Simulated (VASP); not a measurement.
# Li2Pd (P6/mmm) in VASP: further runs

The runs below take Li2Pd through single point, with r2SCAN.

Everything below comes from runs of VASP 6.6.1. Logs are shortened: lines on timing, memory, paths and dates and some standing lists are left out, and cuts for length are marked.

## (1) Starting point

It takes space group P6/mmm (No. 191, hexagonal). The conventional cell has a = 4.222 Å, b = 4.222 Å, c = 2.724 Å, α = 90.00°, β = 90.00°, γ = 120.00°. Li (site symmetry -6m2) is surrounded by 5 Li at 2.44 to 2.72 Å and 6 Pd at 2.79 Å. Pd (site symmetry 6/mmm) is surrounded by 2 Pd at 2.72 Å and 12 Li at 2.79 Å.

## (2) Single point, r2SCAN

Input file POSCAR:

```
Li2Pd
1.0
    4.2220000000      0.0000000000      0.0000000000
   -2.1110000000      3.6564000000      0.0000000000
    0.0000000000      0.0000000000      2.7240000000
Li Pd
2 1
Direct
    0.3333333333      0.6666666667      0.5000000000
    0.6666666667      0.3333333333      0.5000000000
    0.0000000000      0.0000000000      0.0000000000
```

Input file INCAR.step1:

```
SYSTEM = Li2Pd
  PREC = Accurate
  ENCUT = 520
  ISMEAR = 1
  SIGMA = 0.1
  LREAL = .FALSE.
  LASPH = .TRUE.
  NELM = 100
  NBANDS = 15
  GGA = PE
  ALGO = Normal
  EDIFF = 1E-4
  LWAVE = .TRUE.
  LCHARG = .FALSE.
```

Input file INCAR.step2:

```
SYSTEM = Li2Pd
  PREC = Accurate
  ENCUT = 520
  EDIFF = 1E-6
  ISMEAR = 1
  SIGMA = 0.1
  LREAL = .FALSE.
  LASPH = .TRUE.
  NELM = 100
  ALGO = Normal
  ISIF = 2
  LWAVE = .FALSE.
  LCHARG = .FALSE.
  METAGGA = R2SCAN
  LMIXTAU = .TRUE.
  NBANDS = 15
  ISTART = 1
```

Input file KPOINTS:

```
regular mesh
0
G
  3 3 4
  0 0 0
```

Potentials or basis: VASP PAW PBE potentials, release 64 (Li_sv, Pd).

Started as:

```bash
$ cat potpaw_PBE.64/Li_sv/POTCAR potpaw_PBE.64/Pd/POTCAR > POTCAR
$ cp INCAR.step1 INCAR
$ mpirun -np 1 vasp_std > vasp.out
$ cp INCAR.step2 INCAR
$ mpirun -np 1 vasp_std > vasp.out
```

OUTCAR:

```text
SYSTEM = Li2Pd
   PREC = Accurate
   ENCUT = 520
   EDIFF = 1E-6
   ISMEAR = 1
   LREAL = .FALSE.
   LASPH = .TRUE.
   NELM = 100
   ISIF = 2
   METAGGA = R2SCAN
   ISTART = 1

 ion  position               nearest neighbor table
   1  0.333  0.667  0.500-   2 2.44   2 2.44   2 2.44   3 2.79   3 2.79   3 2.79   3 2.79   3 2.79
                             3 2.79
   2  0.667  0.333  0.500-   1 2.44   1 2.44   1 2.44   3 2.79   3 2.79   3 2.79   3 2.79   3 2.79
                             3 2.79
   3  0.000  0.000  0.000-   1 2.79   2 2.79   1 2.79   2 2.79   2 2.79   2 2.79   1 2.79   1 2.79
                             2 2.79   2 2.79   1 2.79   1 2.79

  LATTYP: Found a hexagonal cell.
 ALAT       =     4.2220352864
 C/A-ratio  =     0.6451864599

  Lattice vectors:

 A1 = (   2.1110000000,  -3.6564000000,   0.0000000000)
 A2 = (   2.1110000000,   3.6564000000,   0.0000000000)
 A3 = (   0.0000000000,   0.0000000000,   2.7240000000)

Analysis of symmetry for initial positions (statically):
=====================================================================
 Subroutine PRICEL returns:
 Original cell was already a primitive cell.

 Routine SETGRP: Setting up the symmetry group for a
 hexagonal supercell.

 Subroutine GETGRP returns: Found 24 space group operations
 (whereof 24 operations were pure point group operations)
 out of a pool of 24 trial point group operations.

The static configuration has the point symmetry D_6h.

Analysis of symmetry for dynamics (positions and initial velocities):
=====================================================================
 Subroutine PRICEL returns:
 Original cell was already a primitive cell.

 Routine SETGRP: Setting up the symmetry group for a
 hexagonal supercell.

 Subroutine GETGRP returns: Found 24 space group operations
 (whereof 24 operations were pure point group operations)
 out of a pool of 24 trial point group operations.

The dynamic configuration has the point symmetry D_6h.

 Subroutine INISYM returns: Found 24 space group operations
 (whereof 24 operations are pure point group operations),
 and found     1 'primitive' translations

----------------------------------------------------------------------------------------

                                     Primitive cell

  volume of cell :      42.0513

  direct lattice vectors                    reciprocal lattice vectors
     4.222000000  0.000000000  0.000000000     0.236854571  0.136746527  0.000000000
    -2.111000000  3.656400000  0.000000000     0.000000000  0.273493053  0.000000000
     0.000000000  0.000000000  2.724000000     0.000000000  0.000000000  0.367107195

  length of vectors
     4.222000000  4.222035286  2.724000000     0.273495339  0.273493053  0.367107195

  position of ions in fractional coordinates (direct lattice)
     0.333333333  0.666666667  0.500000000
     0.666666667  0.333333333  0.500000000
     0.000000000  0.000000000  0.000000000

  ion indices of the primitive-cell ions
   primitive index   ion index
                 1           1
                 2           2
                 3           3

----------------------------------------------------------------------------------------

 KPOINTS: regular mesh

Automatic generation of k-mesh.
 Grid dimensions read from file:
 generate k-points for:    3    3    4

 Generating k-lattice:

  Cartesian coordinates                     Fractional coordinates (reciprocal lattice)
     0.078951524  0.045582176  0.000000000     0.333333333 -0.000000000  0.000000000
     0.000000000  0.091164351  0.000000000     0.000000000  0.333333333  0.000000000
     0.000000000  0.000000000  0.091776799     0.000000000  0.000000000  0.250000000

  Length of vectors
     0.091165113  0.091164351  0.091776799

  Shift w.r.t. Gamma in fractional coordinates (k-lattice)
     0.000000000  0.000000000  0.000000000

 Subroutine IBZKPT returns following result:
 ===========================================

 Found      9 irreducible k-points:

 Following reciprocal coordinates:
            Coordinates               Weight
  0.000000  0.000000  0.000000      1.000000
  0.333333  0.000000  0.000000      6.000000
  0.333333  0.333333  0.000000      2.000000
  0.000000  0.000000  0.250000      2.000000
  0.333333  0.000000  0.250000     12.000000
  0.333333  0.333333  0.250000      4.000000
  0.000000  0.000000  0.500000      1.000000
  0.333333  0.000000  0.500000      6.000000
  0.333333  0.333333  0.500000      2.000000
   k-points           NKPTS =      9   k-points in BZ     NKDIM =      9   number of bands    NBANDS=     15
   number of dos      NEDOS =    301   number of ions     NIONS =      3
   total plane-waves  NPLWV =  20480
   dimension x,y,z NGX =    32 NGY =   32 NGZ =   20
   dimension x,y,z NGXF=    64 NGYF=   64 NGZF=   40
   ions per type =               2   1
   NGX,Y,Z   is equivalent  to a cutoff of  12.60, 12.60, 12.21 a.u.
   NGXF,Y,Z  is equivalent  to a cutoff of  25.20, 25.20, 24.41 a.u.
 SYSTEM =  Li2Pd
   PREC   = accura    normal or accurate (medium, high low for compatibility)
   ISTART =      1    job   : 0-new  1-cont  2-samecut
   ICHARG =      0    charge: 1-file 2-atom 10-const
   ISPIN  =      1    spin polarized calculation?
   LNONCOLLINEAR =      F non collinear calculations
   LSORBIT =      F    spin-orbit coupling
   LASPH  =      T    aspherical Exc in radial PAW
   ENCUT  =  520.0 eV  38.22 Ry    6.18 a.u.   7.85  7.85  5.06*2*pi/ulx,y,z
   NELM   =    100;   NELMIN=  2; NELMDL=  0     # of ELM steps
   EDIFF  = 0.1E-05   stopping-criterion for ELM
   LREAL  =      F    real-space projection
   EDIFFG = 0.1E-04   stopping-criterion for IOM
   NSW    =      0    number of steps for IOM
   IBRION =     -1    ionic relax: 0-MD 1-quasi-New 2-CG
   NFREE  =      0    steps in history (QN), initial steepest desc. (CG)
   ISIF   =      2    stress and relaxation
   ISYM   =      2    0-nonsym 1-usesym 2-fastsym
   POTIM  = 0.5000    time-step for ionic-motion
   TEBEG  =    0.0;   TEEND  =   0.0 temperature during run
   PSTRESS=    0.0 pullay stress
   NELECT =      16.0000    total number of electrons
   NUPDOWN=      -1.0000    fix difference up-down
   EMIN   =  10.00;   EMAX   =-10.00  energy-range for DOS
   EFERMI =   0.00;   METHOD = LEGACY
   ISMEAR =     1;   SIGMA  =   0.10  broadening in eV -4-tet -1-fermi 0-gaus
   EFERMI_NEDOS =   21; number of points for ismear=-14 and -15
   IALGO  =     38    algorithm
   IMIX   =      4    mixing-type and parameters
     AMIX     =   0.40;   BMIX     =  1.00
     AMIX_MAG =   1.60;   BMIX_MAG =  1.00
  volume/ion in A,a.u.               =      14.02        94.59
  Fermi-wavevector in a.u.,A,eV,Ry     =   1.186283  2.241751 19.147050  1.407268
  Thomas-Fermi vector in A             =   2.322459
   LORBIT       =      0    0 simple, 1 ext, 2 COOP (PROOUT), +10 PAW based schemes
   METAGGA = R2SCAN    functional components
   LHFCALC =     F    Hartree Fock is set to
   AEXX    =    0.0000 exact exchange contribution
   IVDW    =     0    specifies the selected vdW correction
   LEPSILON=     F    determine dielectric tensor
   LRPA    =     F    only Hartree local field effects (RPA)
 non-spin polarized calculation
 Methfessel and Paxton  Order N= 1 SIGMA  =   0.10
  energy-cutoff  :      520.00
  volume of cell :       42.05
 maximum number of plane-waves:      1146
 NGX is ok and might be reduce to    32
   NGX = 15   NGY = 15   NGZ = 11

 number of electron      15.9999997 magnetization

 Free energy of the ion-electron system (eV)
  ---------------------------------------------------
  ext. energy  EPLUGINS =         0.00000000
  ---------------------------------------------------
  free energy    TOTEN  =       -28.87779206 eV

  energy without entropy =      -28.87538803  energy(sigma->0) =      -28.87699072

 E-fermi :   4.6008     XC(G=0): -10.5366

 val. band max:        4.5571677314   @ k =   0.3333   0.0000   0.0000
 cond. band min:       5.2744388265   @ k =   0.0000   0.0000   0.5000
 fundamental gap:      0.7172710951
 Fermi energy:         4.6008304183

 k-point     1 :       0.0000    0.0000    0.0000
  band No.  band energies     occupation
      1     -43.0390      2.00000
      2     -42.9451      2.00000
      3      -0.9576      2.00000
      4       0.6156      2.00000
      5       1.3829      2.00000
      6       1.3829      2.00000
      7       3.2419      2.00000
      8       3.2420      2.00000
      9       8.8234      0.00000
     10       8.8235      0.00000
     11      10.5240      0.00000
     12      10.5243      0.00000
     13      14.4311      0.00000
     14      15.4922      0.00000
     15      16.7975      0.00000

 k-point     2 :       0.3333    0.0000    0.0000
  band No.  band energies     occupation
      1     -43.0188      2.00000
      2     -42.9648      2.00000
      3      -0.3270      2.00000
      4       0.8905      2.00000
      5       1.5748      2.00000
      6       1.9210      2.00000
      7       3.1756      2.00000
      8       3.2283      2.00000
      9       4.5572      1.66667
     10       6.0328     -0.00000
     11      11.9779      0.00000
     12      15.0499      0.00000
     13      16.5982      0.00000
     14      18.3975      0.00000
     15      19.4902      0.00000
[... 95 lines left out ...]
      3       0.8139      2.00000
      4       0.9298      2.00000
      5       1.8006      2.00000
      6       2.4944      2.00000
      7       2.5124      2.00000
      8       5.7404     -0.00000
      9       5.7632     -0.00000
     10       9.4500      0.00000
     11      11.8469      0.00000
     12      12.1165      0.00000
     13      12.5675      0.00000
     14      13.8840      0.00000
     15      15.5518      0.00000

 k-point     9 :       0.3333    0.3333    0.5000
  band No.  band energies     occupation
      1     -42.9706      2.00000
      2     -42.9706      2.00000
      3       0.7782      2.00000
      4       0.7783      2.00000
      5       2.1925      2.00000
      6       2.1925      2.00000
      7       3.2390      2.00000
      8       5.9838     -0.00000
      9       6.8485      0.00000
     10       6.8486      0.00000
     11       9.9039      0.00000
     12      11.8447      0.00000
     13      11.8449      0.00000
     14      16.6916      0.00000
     15      19.6258      0.00000

------------------------ aborting loop because EDIFF is reached ----------------------------------------

  FORCE on cell =-STRESS in cart. coord.  units (eV):
  Direction    XX          YY          ZZ          XY          YZ          ZX
  --------------------------------------------------------------------------------------
  -------------------------------------------------------------------------------------
  Total        0.3866002      0.3866088     -2.3296905      0.0000000      0.0000000     -0.0000000
  in kB       14.7296899     14.7300182    -88.7625519      0.0000000      0.0000000     -0.0000000
  external PRESSURE =     -19.7676146 kB  Pullay stress =       0.0000000 kB

 VOLUME and BASIS-vectors are now :
 -----------------------------------------------------------------------------
  energy-cutoff  :      520.00
  volume of cell :       42.05
      direct lattice vectors                 reciprocal lattice vectors
     4.222000000  0.000000000  0.000000000     0.236854571  0.136746527  0.000000000
    -2.111000000  3.656400000  0.000000000     0.000000000  0.273493053  0.000000000
     0.000000000  0.000000000  2.724000000     0.000000000  0.000000000  0.367107195

 POSITION                                       TOTAL-FORCE (eV/Angst)
 -----------------------------------------------------------------------------------
     -0.00000      2.43760      1.36200        -0.000000     -0.000000      0.000000
      2.11100      1.21880      1.36200         0.000000      0.000000      0.000000
      0.00000      0.00000      0.00000         0.000000      0.000000      0.000000
 -----------------------------------------------------------------------------------
    total drift:                                0.000000     -0.000000     -0.000000

  FREE ENERGIE OF THE ION-ELECTRON SYSTEM (eV)
  ---------------------------------------------------
  free  energy   TOTEN  =       -28.8777920560 eV

  energy  without entropy=      -28.8753880336  energy(sigma->0) =      -28.87699072
```

It took 44 s on 1 thread of Intel Xeon Platinum 8259CL at 2.50GHz (Skylake/Cascade Lake), shared host; peak memory 0.16 GiB.

Results:

* Free energy: -28.8778 eV
* Band gap on the k mesh: none (metal or under the smearing width)

Levels at points of the mesh, in eV from the Fermi level:
```
           k point  band 6  band 7  band 8  band 9  band 10  band 11
(0.00, 0.00, 0.00)   -3.22   -1.36   -1.36    4.22     4.22     5.92
(0.00, 0.00, 0.50)   -2.37   -2.37    0.67    1.62     7.21     7.21
```

Caveat: the k mesh is coarse (spacing up to 0.58 Å⁻¹), so the values aren't converged; the cutoff is under 1.25 times the usual one of these potentials, so pressure, stress and relaxed cells hold a basis-set (Pulay) error; the PAW data sets were made with another functional, which shifts forces and pressure a little.

(Continued in part 2 of 3.)
